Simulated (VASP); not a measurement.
# Sc2C in VASP: further runs

Runs on Sc2C. Level: PBE+D3(BJ). Tasks: single point.

Program: VASP 6.6.1. These are calculated values, not measurements. Logs are shortened: lines on timing, memory, paths and dates and some standing lists are left out, and cuts for length are marked.

### 1 Starting point

The cell holds a slab with vacuum, 3 atoms: a = 3.287 Å, b = 3.287 Å, c = 30.923 Å, α = 90.00°, β = 90.00°, γ = 120.00°.

### 2 Single point, PBE+D3(BJ) (the lower layer alone in the bilayer's cell)

INCAR

```
ALGO = Normal
DIPOL = 0.5 0.5 0.256
EDIFF = 1E-6
ENCUT = 520
GGA = PE
IDIPOL = 3
ISIF = 2
ISMEAR = 0
IVDW = 12
LASPH = True
LCHARG = False
LDIPOL = True
LREAL = False
LWAVE = False
NBANDS = 20
NELM = 100
PREC = Accurate
SIGMA = 0.1
```

KPOINTS

```
k-points
0
Gamma
  12 12 1
```

POSCAR

```
Sc2C
1.0
    3.2842019181      0.0000000000      0.0000000000
   -1.6421009590      2.8442022922      0.0000000000
    0.0000000000      0.0000000000     22.3757499658
Sc C
2 1
Direct
    0.3333333333      0.6666666667      0.2011105776
    0.6666666667      0.3333333333      0.3100622323
    0.0000000000      0.0000000000      0.2555864049
```

Potentials or basis: VASP PAW PBE potentials, release 64 (Sc_sv, C).

The run is started by

```
> cat potpaw_PBE.64/Sc_sv/POTCAR potpaw_PBE.64/C/POTCAR > POTCAR
> mpirun -np 1 vasp_std > vasp.out
```

OUTCAR:

```text
EDIFF = 1E-6
   ENCUT = 520
   GGA = PE
   ISIF = 2
   ISMEAR = 0
   IVDW = 12
   LASPH = True
   LREAL = False
   NELM = 100
   PREC = Accurate
 IVDW          = 12

 ion  position               nearest neighbor table
   1  0.333  0.667  0.201-   3 2.25   3 2.25   3 2.25   2 3.09   2 3.09   2 3.09
   2  0.667  0.333  0.310-   3 2.25   3 2.25   3 2.25   1 3.09   1 3.09   1 3.09
   3  0.000  0.000  0.256-   1 2.25   1 2.25   1 2.25   2 2.25   2 2.25   2 2.25

  LATTYP: Found a hexagonal cell.
 ALAT       =     3.2842019181
 C/A-ratio  =     6.8131468539

  Lattice vectors:

 A1 = (   3.2842019181,   0.0000000000,   0.0000000000)
 A2 = (  -1.6421009590,   2.8442022922,   0.0000000000)
 A3 = (   0.0000000000,   0.0000000000,  22.3757499658)

Analysis of symmetry for initial positions (statically):
=====================================================================
 Subroutine PRICEL returns:
 Original cell was already a primitive cell.

 Routine SETGRP: Setting up the symmetry group for a
 hexagonal supercell.

 Subroutine GETGRP returns: Found 12 space group operations
 (whereof  6 operations were pure point group operations)
 out of a pool of 24 trial point group operations.

The static configuration has the point symmetry C_3v.
 The point group associated with its full space group is D_3d.

Analysis of symmetry for dynamics (positions and initial velocities):
=====================================================================
 Subroutine PRICEL returns:
 Original cell was already a primitive cell.

 Routine SETGRP: Setting up the symmetry group for a
 hexagonal supercell.

 Subroutine GETGRP returns: Found 12 space group operations
 (whereof  6 operations were pure point group operations)
 out of a pool of 24 trial point group operations.

The dynamic configuration has the point symmetry C_3v.
 The point group associated with its full space group is D_3d.

 Subroutine INISYM returns: Found 12 space group operations
 (whereof  6 operations are pure point group operations),
 and found     1 'primitive' translations

----------------------------------------------------------------------------------------

                                     Primitive cell

  volume of cell :     209.0104

  direct lattice vectors                    reciprocal lattice vectors
     3.284201918  0.000000000  0.000000000     0.304487978  0.175796216  0.000000000
    -1.642100959  2.844202292  0.000000000     0.000000000  0.351592432  0.000000000
     0.000000000  0.000000000 22.375749966     0.000000000  0.000000000  0.044691239
[... 87 lines left out ...]
   ISYM   =      2    0-nonsym 1-usesym 2-fastsym
   POTIM  = 0.5000    time-step for ionic-motion
   TEBEG  =    0.0;   TEEND  =   0.0 temperature during run
   PSTRESS=    0.0 pullay stress
   NELECT =      26.0000    total number of electrons
   NUPDOWN=      -1.0000    fix difference up-down
   EMIN   =  10.00;   EMAX   =-10.00  energy-range for DOS
   EFERMI =   0.00;   METHOD = LEGACY
   ISMEAR =     0;   SIGMA  =   0.10  broadening in eV -4-tet -1-fermi 0-gaus
   EFERMI_NEDOS =   21; number of points for ismear=-14 and -15
   IALGO  =     38    algorithm
   IMIX   =      4    mixing-type and parameters
     AMIX     =   0.40;   BMIX     =  1.00
     AMIX_MAG =   1.60;   BMIX_MAG =  1.00
  volume/ion in A,a.u.               =      69.67       470.16
  Fermi-wavevector in a.u.,A,eV,Ry     =   0.817228  1.544337  9.086811  0.667862
  Thomas-Fermi vector in A             =   1.927638
   LORBIT       =      0    0 simple, 1 ext, 2 COOP (PROOUT), +10 PAW based schemes
   GGA     = PE    functional components
   LHFCALC =     F    Hartree Fock is set to
   AEXX    =    0.0000 exact exchange contribution
   IVDW    =    12    specifies the selected vdW correction
   LEPSILON=     F    determine dielectric tensor
   LRPA    =     F    only Hartree local field effects (RPA)
 non-spin polarized calculation
 Gauss-broadening in eV      SIGMA  =   0.10
  energy-cutoff  :      520.00
  volume of cell :      209.01
 maximum number of plane-waves:      5674
   NGX = 13   NGY = 13   NGZ = 83

 dipolmoment           0.000000      0.000000      0.000001 electrons x Angstroem

 number of electron      26.0000004 magnetization

 dipolmoment           0.000000      0.000000     -0.000004 electrons x Angstroem

 Free energy of the ion-electron system (eV)
  ---------------------------------------------------
  ext. energy  EPLUGINS =         0.00000000
  ---------------------------------------------------
  free energy    TOTEN  =       -21.84471115 eV

  energy without entropy =      -21.82696883  energy(sigma->0) =      -21.83583999

 E-fermi :  -1.8083     XC(G=0):  -3.3951

 val. band max:       -1.8523541232   @ k =   0.4167   0.1667   0.0000
 cond. band min:      -1.7993515368   @ k =   0.1667   0.0833   0.0000
 fundamental gap:      0.0530025864
 Fermi energy:        -1.8082816517

 k-point     1 :       0.0000    0.0000    0.0000
  band No.  band energies     occupation
      1     -51.0178      2.00000
      2     -50.9552      2.00000
      3     -29.9270      2.00000
      4     -29.5696      2.00000
      5     -29.4914      2.00000
      6     -29.4914      2.00000
[... 426 lines left out ...]
     19       1.9614      0.00000
     20       1.9614      0.00000

------------------------ aborting loop because EDIFF is reached ----------------------------------------

 vacuum level on the upper side and lower side of the slab       (xc-potential included)        -0.012        -0.012

 Edisp (eV)   -0.64759

 E8    (eV) :    -0.3109

  FORCE on cell =-STRESS in cart. coord.  units (eV):
  Direction    XX          YY          ZZ          XY          YZ          ZX
  --------------------------------------------------------------------------------------
  -------------------------------------------------------------------------------------
  Total       0.13499     0.13499     0.08523     0.00000    -0.00000     0.00000
  in kB       1.03476     1.03476     0.65330     0.00000    -0.00000     0.00000
  external pressure =        0.91 kB  Pullay stress =        0.00 kB

 VOLUME and BASIS-vectors are now :
 -----------------------------------------------------------------------------
  energy-cutoff  :      520.00
  volume of cell :      209.01
      direct lattice vectors                 reciprocal lattice vectors
     3.284201918  0.000000000  0.000000000     0.304487978  0.175796216  0.000000000
    -1.642100959  2.844202292  0.000000000     0.000000000  0.351592432  0.000000000
     0.000000000  0.000000000 22.375749966     0.000000000  0.000000000  0.044691239

 POSITION                                       TOTAL-FORCE (eV/Angst)
 -----------------------------------------------------------------------------------
     -0.00000      1.89613      4.50000         0.000000      0.000000     -0.045087
      1.64210      0.94807      6.93787        -0.000000     -0.000000      0.045087
      0.00000      0.00000      5.71894         0.000000      0.000000      0.000000
 -----------------------------------------------------------------------------------
    total drift:                                0.000000      0.000000     -0.000088

  FREE ENERGIE OF THE ION-ELECTRON SYSTEM (eV)
  ---------------------------------------------------
  free  energy   TOTEN  =       -22.4923038405 eV

  energy  without entropy=      -22.4745615196  energy(sigma->0) =      -22.48343268

 vacuum level on the upper side and lower side of the slab         2.285         2.285
```

stdout:

```text
POSCAR found type information on POSCAR ScC
 POSCAR found :  2 types and       3 ions
 scaLAPACK will be used
 LDA part: xc-table for (Slater+PW92), standard interpolation
 POSCAR, INCAR and KPOINTS ok, starting setup
 FFT: planning ... GRIDC
 FFT: planning ... GRID_SOFT
 FFT: planning ... GRID
 WAVECAR not read
 entering main loop
```

Run time: 61 s. Hardware: 1 thread of Intel Xeon 6975P-C (Granite Rapids), shared host; peak memory 0.31 GiB.

Results:

```yaml
Free_energy: -22.4923 eV
Largest_force: 0.045 eV/Å
Band_gap_on_the_k_mesh: none (metal or under the smearing width)
Dispersion_energy_per_atom: -0.216 eV
```

Forces on the atoms (eV/Å):
```
Sc   0.000  0.000 -0.045
Sc   0.000  0.000  0.045
C    0.000  0.000  0.000
```

Levels at points of the mesh, in eV from the Fermi level:
| k point | band 9 | band 10 | band 11 | band 12 | band 13 | band 14 | band 15 | band 16 | band 17 | band 18 |
| --- | --- | --- | --- | --- | --- | --- | --- | --- | --- | --- |
| (0.00, 0.00, 0.00) | -10.25 | -4.38 | -1.61 | -1.61 | -1.08 | -0.34 | 1.33 | 1.64 | 1.64 | 2.70 |
| (0.50, 0.00, 0.00) | -9.18 | -3.82 | -2.18 | -1.63 | -0.53 | 0.61 | 0.67 | 2.50 | 2.81 | 3.31 |

### 3 Single point, PBE+D3(BJ)

INCAR

```
SYSTEM = Sc2C
  PREC = Accurate
  ENCUT = 520
  EDIFF = 1E-7
  ISMEAR = 0
  SIGMA = 0.1
  LREAL = .False.
  LASPH = .True.
  NELM = 100
  ALGO = Fast
  ISIF = 2
  LWAVE = .False.
  LCHARG = .False.
  LDIPOL = .True.
  IDIPOL = 3
  DIPOL = 0.5 0.5 0.500
  GGA = PE
  IVDW = 12
  NBANDS = 20
```

KPOINTS

```
Automatic mesh
0
Gamma
  6 6 1
  0 0 0
```

POSCAR

```
Sc2C
1.0
    3.2870190690      0.0000000000      0.0000000000
   -1.6435095345      2.8466420165      0.0000000000
    0.0000000000      0.0000000000     30.9232404275
Sc C
2 1
Direct
    0.3333333333      0.6666666667      0.4601978936
    0.6666666667      0.3333333333      0.5398021064
    0.0000000000      0.0000000000      0.5000000000
```

Potentials or basis: VASP PAW PBE potentials, release 64 (Sc_sv, C).

The run is started by

```
> cat potpaw_PBE.64/Sc_sv/POTCAR potpaw_PBE.64/C/POTCAR > POTCAR
> mpirun -np 1 vasp_std > vasp.out
```

Run time: 62 s. Hardware: 1 thread of Intel Xeon 6975P-C (Granite Rapids), shared host; peak memory 0.37 GiB.

Results (log left out):

```
Free energy                : -22.4735 eV
Largest force              : 0.161 eV/Å
Band gap on the k mesh     : none (metal or under the smearing width)
Dispersion energy per atom : -0.215 eV
```

Forces in eV/Å, atoms in the order of the input:
```
Sc   0.000  0.000  0.161
Sc   0.000  0.000 -0.161
C    0.000  0.000  0.000
```

Levels at points of the mesh, in eV from the Fermi level:
```tsv
k point	band 9	band 10	band 11	band 12	band 13	band 14	band 15	band 16	band 17	band 18
(0.00, 0.00, 0.00)	-10.21	-4.33	-1.53	-1.53	-1.05	-0.29	1.31	1.67	1.67	2.72
(0.50, 0.00, 0.00)	-9.14	-3.78	-2.15	-1.56	-0.49	0.65	0.70	2.52	2.84	3.31
```

Caveat: the k mesh is coarse (spacing up to 0.37 Å⁻¹), so the values aren't converged.
